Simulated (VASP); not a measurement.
# InSe: molecular dynamics, part 3 of 6

What do the atoms of InSe do when heated? The start is a cell from a database of measured crystal structures.

VASP 6.6.1; LDA; plane waves and PAW (In, Se).

So far. Step 2 (Relax the host): The run ended after 20 ionic steps, 1.814 eV below its first step, once forces and stress met EDIFFG = -0.02. Step 3 (Relax the host again, on a new basis): The start already met the threshold, so nothing moved.

The database entry behind the starting cell differs from later determinations by our own check (c about 1.7 % long), so it need not match the best structure at ambient conditions.

### Step 4. Molecular dynamics, ensemble langevin, n steps 150

System of this step: InSe. The structure is hexagonal, space group P6_3/mmc (No. 194). The conventional cell has a = 3.986 Å, b = 3.986 Å, c = 16.427 Å, α = 90.00°, β = 90.00°, γ = 120.00°. In has 3 Se at 2.64 Å and 1 In at 2.73 Å nearest. Nearest to Se lie 3 In at 2.64 Å. Farther neighbours and most contacts between anions are not listed.

Few k-points, a looser threshold and, at fixed cell, a modest cutoff make many steps affordable, at some cost in the accuracy of forces and more in that of pressure. The electronic smearing is set to the highest ionic temperature of the stage, and to no less than 300 K.

The input, INCAR:

```
SYSTEM = InSe
PREC = Normal
ENCUT = 220
EDIFF = 1E-04
NELM = 120
ISMEAR = -1
SIGMA = 0.1034
LREAL = Auto
ALGO = VeryFast
GGA = CA
NBANDS = 96
LWAVE = .FALSE.
LCHARG = .FALSE.
NCORE = 4
LASPH = .TRUE.
IBRION = 0
NSW = 150
POTIM = 2
TEBEG = 1200
TEEND = 1200
ISYM = 0
ISIF = 2
NELMIN = 4
MAXMIX = 40
NBLOCK = 1
RANDOM_SEED = 751036 0 0
NWRITE = 1
MDALGO = 3
LANGEVIN_GAMMA = 10 10
```

The input, POSCAR:

```
InSe
1.0
    7.9715302994      0.0000000000      0.0000000000
   -3.9857651498      6.9035477464      0.0000000000
    0.0000000000      0.0000000000     16.4271995765
In Se
16 16
Direct
    0.3333333334      0.1666666666      0.8331650889
    0.3333333334      0.6666666666      0.8331650889
    0.8333333334      0.1666666666      0.8331650889
    0.8333333334      0.6666666666      0.8331650889
    0.1666666667      0.3333333334      0.3331650889
    0.1666666667      0.8333333334      0.3331650889
    0.6666666666      0.3333333334      0.3331650889
    0.6666666667      0.8333333334      0.3331650889
    0.3333333334      0.1666666666      0.6668349111
    0.3333333334      0.6666666666      0.6668349111
    0.8333333334      0.1666666666      0.6668349111
    0.8333333334      0.6666666666      0.6668349111
    0.1666666667      0.3333333334      0.1668349111
    0.1666666667      0.8333333334      0.1668349111
    0.6666666666      0.3333333334      0.1668349111
    0.6666666667      0.8333333334      0.1668349111
    0.3333333334      0.1666666666      0.4113092555
    0.3333333334      0.6666666666      0.4113092555
    0.8333333334      0.1666666666      0.4113092555
    0.8333333334      0.6666666666      0.4113092555
    0.1666666667      0.3333333334      0.9113092555
    0.1666666667      0.8333333334      0.9113092555
    0.6666666666      0.3333333334      0.9113092555
    0.6666666667      0.8333333334      0.9113092555
    0.3333333334      0.1666666666      0.0886907445
    0.3333333334      0.6666666666      0.0886907445
    0.8333333334      0.1666666666      0.0886907445
    0.8333333334      0.6666666666      0.0886907445
    0.1666666667      0.3333333334      0.5886907445
    0.1666666667      0.8333333334      0.5886907445
    0.6666666666      0.3333333334      0.5886907445
    0.6666666667      0.8333333334      0.5886907445
```

The input, KPOINTS:

```
Automatic mesh
0
Gamma
1 1 1
0 0 0
```

The projector-augmented-wave data sets are In and Se (LDA family, release 64).

Run with:

```sh
mpirun -np 4 vasp_gam
```

What it wrote:

```text
[banner, memory and clock lines left out]
running    4 mpi-ranks, on    1 nodes
 distrk:  each k-point on    4 cores,    1 groups
 distr:  one band on    4 cores,    1 groups

 POSCAR found type information on POSCAR InSe
 POSCAR found :  2 types and      32 ions
 LDA part: xc-table for (Slater(with rela. corr.)+CA(PZ))
 , standard interpolation
 POSCAR, INCAR and KPOINTS ok, starting setup
 FFT: planning ... GRIDC
 FFT: planning ... GRID_SOFT
 FFT: planning ... GRID
 WAVECAR not read
 prediction of wavefunctions initialized - no I/O
 entering main loop
       N       E                     dE             d eps       ncg     rms          rms(c)
RMM:   1     0.121854768345E+04    0.12185E+04   -0.26161E+04    96   0.541E+02
RMM:   2     0.376393950011E+03   -0.84215E+03   -0.86067E+03    96   0.149E+02
RMM:   3     0.116332676727E+03   -0.26006E+03   -0.33799E+03    96   0.941E+01
RMM:   4    -0.107691222946E+02   -0.12710E+03   -0.13238E+03    96   0.684E+01
RMM:   5    -0.698112441933E+02   -0.59042E+02   -0.51710E+02    96   0.390E+01
RMM:   6    -0.102179828778E+03   -0.32369E+02   -0.23079E+02    96   0.264E+01
RMM:   7    -0.114927563608E+03   -0.12748E+02   -0.10307E+02    96   0.150E+01
RMM:   8    -0.122464165768E+03   -0.75366E+01   -0.51695E+01    96   0.101E+01
RMM:   9    -0.127752863092E+03   -0.52887E+01   -0.46097E+01   217   0.573E+00
RMM:  10    -0.128320707282E+03   -0.56784E+00   -0.42689E+00   224   0.182E+00
RMM:  11    -0.128381239233E+03   -0.60532E-01   -0.50766E-01   233   0.652E-01
RMM:  12    -0.128389515880E+03   -0.82766E-02   -0.77005E-02   220   0.247E-01    0.213E+01
RMM:  13    -0.123449561472E+03    0.49400E+01   -0.10578E+01   322   0.461E+00    0.127E+01
RMM:  14    -0.122549840021E+03    0.89972E+00   -0.16494E+00   260   0.211E+00    0.337E+00
RMM:  15    -0.122458990173E+03    0.90850E-01   -0.12981E-01   192   0.773E-01    0.649E-01
RMM:  16    -0.122462503623E+03   -0.35135E-02   -0.53213E-02   194   0.461E-01    0.365E-01
RMM:  17    -0.122461215739E+03    0.12879E-02   -0.63094E-03   194   0.182E-01    0.965E-02
RMM:  18    -0.122461317336E+03   -0.10160E-03   -0.19929E-03   202   0.799E-02    0.812E-02
RMM:  19    -0.122461329270E+03   -0.11934E-04   -0.27659E-04   134   0.333E-02
      1 T=  1184. E= -.11756577E+03 F= -.12246133E+03 E0= -.12234672E+03  EK= 0.48956E+01 SP= 0.00E+00 SK= 0.00E+00
 bond charge predicted
       N       E                     dE             d eps       ncg     rms          rms(c)
RMM:   1    -0.122436683655E+03    0.24634E-01   -0.24565E+00   192   0.322E+00    0.399E-01
RMM:   2    -0.122453400018E+03   -0.16716E-01   -0.22114E-01   192   0.124E+00    0.218E-01
RMM:   3    -0.122457575417E+03   -0.41754E-02   -0.46887E-02   202   0.464E-01    0.191E-01
RMM:   4    -0.122457340895E+03    0.23452E-03   -0.65508E-03   198   0.186E-01    0.141E-01
RMM:   5    -0.122457303283E+03    0.37612E-04   -0.59801E-03   192   0.140E-01    0.708E-02
RMM:   6    -0.122457016530E+03    0.28675E-03   -0.65604E-04   175   0.554E-02    0.364E-02
RMM:   7    -0.122456973882E+03    0.42647E-04   -0.85634E-04   177   0.487E-02
      2 T=  1182. E= -.11756590E+03 F= -.12245697E+03 E0= -.12234196E+03  EK= 0.48911E+01 SP= 0.00E+00 SK= 0.00E+00
[... from here on, the cycles between the ionic steps are left out ...]
      3 T=  1135. E= -.11773088E+03 F= -.12242626E+03 E0= -.12231069E+03  EK= 0.46954E+01 SP= 0.00E+00 SK= 0.00E+00
      5 T=  1026. E= -.11806610E+03 F= -.12230993E+03 E0= -.12219374E+03  EK= 0.42438E+01 SP= 0.00E+00 SK= 0.00E+00
      7 T=  1006. E= -.11795746E+03 F= -.12211664E+03 E0= -.12199954E+03  EK= 0.41592E+01 SP= 0.00E+00 SK= 0.00E+00
      9 T=   984. E= -.11780212E+03 F= -.12187434E+03 E0= -.12175585E+03  EK= 0.40722E+01 SP= 0.00E+00 SK= 0.00E+00
     11 T=   995. E= -.11746015E+03 F= -.12157767E+03 E0= -.12145709E+03  EK= 0.41175E+01 SP= 0.00E+00 SK= 0.00E+00
     13 T=   966. E= -.11725577E+03 F= -.12125021E+03 E0= -.12112718E+03  EK= 0.39944E+01 SP= 0.00E+00 SK= 0.00E+00
     15 T=   912. E= -.11714907E+03 F= -.12091946E+03 E0= -.12079337E+03  EK= 0.37704E+01 SP= 0.00E+00 SK= 0.00E+00
     17 T=   875. E= -.11696737E+03 F= -.12058472E+03 E0= -.12045502E+03  EK= 0.36173E+01 SP= 0.00E+00 SK= 0.00E+00
     19 T=   822. E= -.11687618E+03 F= -.12027682E+03 E0= -.12014279E+03  EK= 0.34006E+01 SP= 0.00E+00 SK= 0.00E+00
     21 T=   753. E= -.11688122E+03 F= -.11999523E+03 E0= -.11985713E+03  EK= 0.31140E+01 SP= 0.00E+00 SK= 0.00E+00
     23 T=   755. E= -.11667433E+03 F= -.11979738E+03 E0= -.11965584E+03  EK= 0.31231E+01 SP= 0.00E+00 SK= 0.00E+00
     25 T=   867. E= -.11610360E+03 F= -.11969131E+03 E0= -.11954664E+03  EK= 0.35877E+01 SP= 0.00E+00 SK= 0.00E+00
     27 T=   883. E= -.11597594E+03 F= -.11962759E+03 E0= -.11947980E+03  EK= 0.36516E+01 SP= 0.00E+00 SK= 0.00E+00
     29 T=   864. E= -.11602625E+03 F= -.11959830E+03 E0= -.11944783E+03  EK= 0.35720E+01 SP= 0.00E+00 SK= 0.00E+00
     31 T=   931. E= -.11573620E+03 F= -.11958776E+03 E0= -.11943497E+03  EK= 0.38516E+01 SP= 0.00E+00 SK= 0.00E+00
     33 T=  1017. E= -.11534806E+03 F= -.11955270E+03 E0= -.11939729E+03  EK= 0.42046E+01 SP= 0.00E+00 SK= 0.00E+00
     35 T=  1000. E= -.11541201E+03 F= -.11954641E+03 E0= -.11938862E+03  EK= 0.41344E+01 SP= 0.00E+00 SK= 0.00E+00
     37 T=   942. E= -.11562940E+03 F= -.11952467E+03 E0= -.11936446E+03  EK= 0.38953E+01 SP= 0.00E+00 SK= 0.00E+00
     39 T=   953. E= -.11560469E+03 F= -.11954845E+03 E0= -.11938609E+03  EK= 0.39438E+01 SP= 0.00E+00 SK= 0.00E+00
     41 T=   943. E= -.11566512E+03 F= -.11956711E+03 E0= -.11940263E+03  EK= 0.39020E+01 SP= 0.00E+00 SK= 0.00E+00
     43 T=   870. E= -.11599288E+03 F= -.11959081E+03 E0= -.11942444E+03  EK= 0.35979E+01 SP= 0.00E+00 SK= 0.00E+00
     45 T=   801. E= -.11627150E+03 F= -.11958574E+03 E0= -.11941720E+03  EK= 0.33142E+01 SP= 0.00E+00 SK= 0.00E+00
     47 T=   860. E= -.11599633E+03 F= -.11955499E+03 E0= -.11938371E+03  EK= 0.35587E+01 SP= 0.00E+00 SK= 0.00E+00
     49 T=   912. E= -.11573258E+03 F= -.11950323E+03 E0= -.11932874E+03  EK= 0.37707E+01 SP= 0.00E+00 SK= 0.00E+00
     51 T=   907. E= -.11569432E+03 F= -.11944491E+03 E0= -.11926737E+03  EK= 0.37506E+01 SP= 0.00E+00 SK= 0.00E+00
     53 T=   886. E= -.11570025E+03 F= -.11936697E+03 E0= -.11918710E+03  EK= 0.36667E+01 SP= 0.00E+00 SK= 0.00E+00
     55 T=   869. E= -.11570767E+03 F= -.11930223E+03 E0= -.11911989E+03  EK= 0.35946E+01 SP= 0.00E+00 SK= 0.00E+00
     57 T=   991. E= -.11512487E+03 F= -.11922604E+03 E0= -.11904233E+03  EK= 0.41012E+01 SP= 0.00E+00 SK= 0.00E+00
     59 T=   966. E= -.11516271E+03 F= -.11915822E+03 E0= -.11897439E+03  EK= 0.39955E+01 SP= 0.00E+00 SK= 0.00E+00
     61 T=   971. E= -.11507084E+03 F= -.11908703E+03 E0= -.11890466E+03  EK= 0.40162E+01 SP= 0.00E+00 SK= 0.00E+00
     63 T=  1002. E= -.11487602E+03 F= -.11902002E+03 E0= -.11883975E+03  EK= 0.41440E+01 SP= 0.00E+00 SK= 0.00E+00
     65 T=  1032. E= -.11469146E+03 F= -.11896204E+03 E0= -.11878522E+03  EK= 0.42706E+01 SP= 0.00E+00 SK= 0.00E+00
     67 T=  1053. E= -.11454132E+03 F= -.11889735E+03 E0= -.11872323E+03  EK= 0.43560E+01 SP= 0.00E+00 SK= 0.00E+00
     69 T=  1010. E= -.11464184E+03 F= -.11881962E+03 E0= -.11864646E+03  EK= 0.41778E+01 SP= 0.00E+00 SK= 0.00E+00
     71 T=   863. E= -.11513743E+03 F= -.11870841E+03 E0= -.11853552E+03  EK= 0.35710E+01 SP= 0.00E+00 SK= 0.00E+00
     73 T=   871. E= -.11496471E+03 F= -.11856689E+03 E0= -.11839430E+03  EK= 0.36022E+01 SP= 0.00E+00 SK= 0.00E+00
     75 T=   873. E= -.11478818E+03 F= -.11839938E+03 E0= -.11822731E+03  EK= 0.36112E+01 SP= 0.00E+00 SK= 0.00E+00
     77 T=   818. E= -.11485199E+03 F= -.11823424E+03 E0= -.11806256E+03  EK= 0.33823E+01 SP= 0.00E+00 SK= 0.00E+00
     79 T=   786. E= -.11482040E+03 F= -.11806969E+03 E0= -.11789835E+03  EK= 0.32493E+01 SP= 0.00E+00 SK= 0.00E+00
     81 T=   756. E= -.11479985E+03 F= -.11792544E+03 E0= -.11775447E+03  EK= 0.31256E+01 SP= 0.00E+00 SK= 0.00E+00
     83 T=   736. E= -.11473405E+03 F= -.11777683E+03 E0= -.11760682E+03  EK= 0.30428E+01 SP= 0.00E+00 SK= 0.00E+00
     85 T=   839. E= -.11416075E+03 F= -.11763110E+03 E0= -.11746145E+03  EK= 0.34703E+01 SP= 0.00E+00 SK= 0.00E+00
     87 T=   856. E= -.11395760E+03 F= -.11749628E+03 E0= -.11732697E+03  EK= 0.35387E+01 SP= 0.00E+00 SK= 0.00E+00
     89 T=   942. E= -.11351541E+03 F= -.11741223E+03 E0= -.11724340E+03  EK= 0.38968E+01 SP= 0.00E+00 SK= 0.00E+00
     91 T=  1024. E= -.11316614E+03 F= -.11740169E+03 E0= -.11723285E+03  EK= 0.42356E+01 SP= 0.00E+00 SK= 0.00E+00
     93 T=   918. E= -.11363113E+03 F= -.11743034E+03 E0= -.11726198E+03  EK= 0.37992E+01 SP= 0.00E+00 SK= 0.00E+00
     95 T=   866. E= -.11391519E+03 F= -.11749797E+03 E0= -.11732876E+03  EK= 0.35828E+01 SP= 0.00E+00 SK= 0.00E+00
     97 T=   965. E= -.11362961E+03 F= -.11762181E+03 E0= -.11745139E+03  EK= 0.39922E+01 SP= 0.00E+00 SK= 0.00E+00
     99 T=  1142. E= -.11302130E+03 F= -.11774346E+03 E0= -.11757237E+03  EK= 0.47222E+01 SP= 0.00E+00 SK= 0.00E+00
    101 T=  1107. E= -.11327714E+03 F= -.11785784E+03 E0= -.11768644E+03  EK= 0.45807E+01 SP= 0.00E+00 SK= 0.00E+00
    103 T=  1031. E= -.11371453E+03 F= -.11797762E+03 E0= -.11780677E+03  EK= 0.42631E+01 SP= 0.00E+00 SK= 0.00E+00
    105 T=  1053. E= -.11372019E+03 F= -.11807700E+03 E0= -.11790700E+03  EK= 0.43568E+01 SP= 0.00E+00 SK= 0.00E+00
    107 T=  1129. E= -.11347333E+03 F= -.11814227E+03 E0= -.11797455E+03  EK= 0.46689E+01 SP= 0.00E+00 SK= 0.00E+00
    109 T=  1086. E= -.11365550E+03 F= -.11814641E+03 E0= -.11798019E+03  EK= 0.44909E+01 SP= 0.00E+00 SK= 0.00E+00
    111 T=  1139. E= -.11339451E+03 F= -.11810761E+03 E0= -.11794280E+03  EK= 0.47131E+01 SP= 0.00E+00 SK= 0.00E+00
    113 T=  1126. E= -.11336652E+03 F= -.11802418E+03 E0= -.11786038E+03  EK= 0.46577E+01 SP= 0.00E+00 SK= 0.00E+00
    115 T=  1193. E= -.11298536E+03 F= -.11792204E+03 E0= -.11775805E+03  EK= 0.49367E+01 SP= 0.00E+00 SK= 0.00E+00
    117 T=  1170. E= -.11295084E+03 F= -.11779146E+03 E0= -.11762793E+03  EK= 0.48406E+01 SP= 0.00E+00 SK= 0.00E+00
    119 T=  1099. E= -.11310964E+03 F= -.11765523E+03 E0= -.11749236E+03  EK= 0.45456E+01 SP= 0.00E+00 SK= 0.00E+00
    121 T=  1026. E= -.11331549E+03 F= -.11755891E+03 E0= -.11739611E+03  EK= 0.42434E+01 SP= 0.00E+00 SK= 0.00E+00
    123 T=   930. E= -.11364860E+03 F= -.11749735E+03 E0= -.11733394E+03  EK= 0.38487E+01 SP= 0.00E+00 SK= 0.00E+00
    125 T=   907. E= -.11377082E+03 F= -.11752117E+03 E0= -.11735966E+03  EK= 0.37503E+01 SP= 0.00E+00 SK= 0.00E+00
    127 T=   967. E= -.11361020E+03 F= -.11760869E+03 E0= -.11745100E+03  EK= 0.39985E+01 SP= 0.00E+00 SK= 0.00E+00
    129 T=  1010. E= -.11352151E+03 F= -.11769794E+03 E0= -.11754462E+03  EK= 0.41764E+01 SP= 0.00E+00 SK= 0.00E+00
    131 T=   963. E= -.11377818E+03 F= -.11776108E+03 E0= -.11761121E+03  EK= 0.39829E+01 SP= 0.00E+00 SK= 0.00E+00
    133 T=   957. E= -.11387874E+03 F= -.11783760E+03 E0= -.11769173E+03  EK= 0.39589E+01 SP= 0.00E+00 SK= 0.00E+00
    135 T=   962. E= -.11397320E+03 F= -.11795333E+03 E0= -.11781204E+03  EK= 0.39801E+01 SP= 0.00E+00 SK= 0.00E+00
    137 T=   894. E= -.11437124E+03 F= -.11807010E+03 E0= -.11793465E+03  EK= 0.36989E+01 SP= 0.00E+00 SK= 0.00E+00
    139 T=   910. E= -.11445747E+03 F= -.11822113E+03 E0= -.11809193E+03  EK= 0.37637E+01 SP= 0.00E+00 SK= 0.00E+00
    141 T=   983. E= -.11435254E+03 F= -.11841718E+03 E0= -.11829504E+03  EK= 0.40646E+01 SP= 0.00E+00 SK= 0.00E+00
    143 T=  1096. E= -.11408669E+03 F= -.11861999E+03 E0= -.11850511E+03  EK= 0.45333E+01 SP= 0.00E+00 SK= 0.00E+00
    145 T=  1171. E= -.11394038E+03 F= -.11878204E+03 E0= -.11867384E+03  EK= 0.48417E+01 SP= 0.00E+00 SK= 0.00E+00
    147 T=  1210. E= -.11385392E+03 F= -.11885890E+03 E0= -.11875634E+03  EK= 0.50050E+01 SP= 0.00E+00 SK= 0.00E+00
    149 T=  1189. E= -.11396278E+03 F= -.11888016E+03 E0= -.11878353E+03  EK= 0.49174E+01 SP= 0.00E+00 SK= 0.00E+00
 bond charge predicted
 prediction of wavefunctions
       N       E                     dE             d eps       ncg     rms          rms(c)
RMM:   1    -0.118860774897E+03    0.19376E-01   -0.10210E-01   192   0.666E-01    0.811E-02
RMM:   2    -0.118861427607E+03   -0.65271E-03   -0.92725E-03   192   0.255E-01    0.411E-02
RMM:   3    -0.118861576473E+03   -0.14887E-03   -0.17681E-03   189   0.960E-02    0.365E-02
RMM:   4    -0.118861580876E+03   -0.44038E-05   -0.35413E-04   138   0.402E-02
    150 T=  1216. E= -.11383356E+03 F= -.11886158E+03 E0= -.11876779E+03  EK= 0.50280E+01 SP= 0.00E+00 SK= 0.00E+00
 bond charge predicted
 prediction of wavefunctions
 wavefunctions rotated
```

Wall time 18 min (4 MPI ranks of Intel Xeon Platinum 8259CL at 2.50GHz (Skylake/Cascade Lake), shared host); peak memory 0.54 GiB.

From OUTCAR (step 4):

```text
 Found      1 irreducible k-points:

   k-points           NKPTS =      1   k-points in BZ     NKDIM =      1   number of bands    NBANDS=     96

   dimension x,y,z NGX =    30 NGY =   30 NGZ =   60
   dimension x,y,z NGXF=    60 NGYF=   60 NGZF=  120

   ENCUT  =  220.0 eV  16.17 Ry    4.02 a.u.   9.64  9.64 19.87*2*pi/ulx,y,z

   NELECT =     144.0000    total number of electrons

 E-fermi :   3.2537

 k-point     1 :       0.0000    0.0000    0.0000
  band No.  band energies     occupation
    ...
     68       2.3042      1.99979
     69       2.3720      1.99960
     70       2.6496      1.99421
     71       2.7395      1.98625
     72       3.0433      1.76870
     73       3.4979      0.17226
     74       3.6031      0.06588
     75       3.7970      0.01039
     76       3.9594      0.00217
     77       4.0627      0.00080
    ...

  Total       11.5632062     13.9571773     -7.2395857      0.2802517      0.2954976      1.9590474
  in kB       20.4932711     24.7360648    -12.8305930      0.4966853      0.5237054      3.4719859
  external PRESSURE =      10.7995810 kB  Pullay stress =       0.0000000 kB

  energy-cutoff  :      220.00
  volume of cell :      904.02
      direct lattice vectors                 reciprocal lattice vectors
     7.971530299  0.000000000  0.000000000     0.125446428  0.072426529  0.000000000
    -3.985765150  6.903547746  0.000000000     0.000000000  0.144853058  0.000000000
     0.000000000  0.000000000 16.427199577     0.000000000  0.000000000  0.060874648

 POSITION                                       TOTAL-FORCE (eV/Angst)
 -----------------------------------------------------------------------------------
      1.93528      1.13470     14.04903        -0.454506      1.776743     -0.502240
      0.10264      4.55903     14.02519         0.032058     -0.906188     -0.946322
      5.68169      1.46988     13.84127         0.105662      0.673959     -0.109902
      4.27011      5.00577     13.72467        -0.107538      0.904029     -0.624661
     -0.34650      2.21529      5.49621         0.640722     -0.169208     -0.315936
     -1.95618      5.48734      5.57213        -0.134892      0.142043     -0.575050
      3.98837      2.11144      5.04381        -0.333020     -0.236359      0.794895
      1.44960      5.63193      6.02546         0.766945     -0.187802     -1.075354
      2.35482      1.05565     11.39224        -0.208934      0.415501     -1.559195
     -0.08248      4.64638     10.95840        -1.080362     -1.102825      1.154356
      5.96743      1.76107     11.12170         0.984297     -0.541365      0.269587
      4.05522      5.22142     10.86585         0.042432      0.530586      0.290454
      0.04247      1.83676      2.66048        -0.358771      0.399437      0.185180
     -1.55365      5.99643      2.84194        -0.333937     -0.171528      0.294618
      4.16569      2.43019      2.42453         0.705050      0.608639     -0.024108
      2.25177      5.80364      2.93666        -1.126445      0.352795      1.157049
      1.94575      1.03600      6.60372        -0.286820      0.464530     -0.147081
     -0.32102      4.66683      8.09382        -0.522856     -0.888730      1.366373
      5.72706      1.20083      6.90548        -0.138955     -0.004759      0.240899
      3.94502      4.27711      6.47141        -0.456942      0.571475      0.360686
     -0.20697      1.79814     15.42808         0.094514      0.680638     -0.048489
     -1.41790      6.10072     15.35758        -0.181068     -1.324471      1.401257
      3.69423      2.98881     15.08256         0.095496     -1.182302      0.556903
      2.00868      6.04651     14.75632         0.445839     -0.613933      0.191214
      2.23342      1.31693      1.27706        -0.883688     -0.543221     -0.333645
      0.23028      4.36800      1.97296         0.234425     -0.319085     -0.590237
      5.63311      0.79243      1.05087         0.534047     -0.128176      0.046588
      4.24148      5.02474      1.64865         0.847543     -0.447510     -0.715313
      0.57054      2.24121      9.20596         0.009235     -1.049729     -0.175942
     -2.09731      6.29106      8.79231        -0.408617      1.368789      0.623498
      3.96198      2.80199     10.06301        -0.517488     -0.252092     -0.657970
      1.58432      6.15564      9.98402         2.005680      1.193318     -0.513933
 -----------------------------------------------------------------------------------
    total drift:                                0.009107      0.013201      0.018180

  FREE ENERGIE OF THE ION-ELECTRON SYSTEM (eV)
  ---------------------------------------------------
  free  energy   TOTEN  =      -118.8615808764 eV

  energy  without entropy=     -118.6740055514  energy(sigma->0) =     -118.76779321

[... 3 further parts left out ...]
```

[end of part 3 of 6]

[Lines on the potential files, build, host, timing and source positions are cut from VASP's logs without a mark.]

[Logs are printed without paths, hosts, clocks, repeated set-up lines and the standing remarks that a program may print on its own settings, such as how far it seeks lower states.]

[Hosts, paths, dates, database ids (printed as entryN), source tags and the programs' standing remarks are cut or masked in the printed files.]

[Runs that stopped without an error message from VASP are left out.]
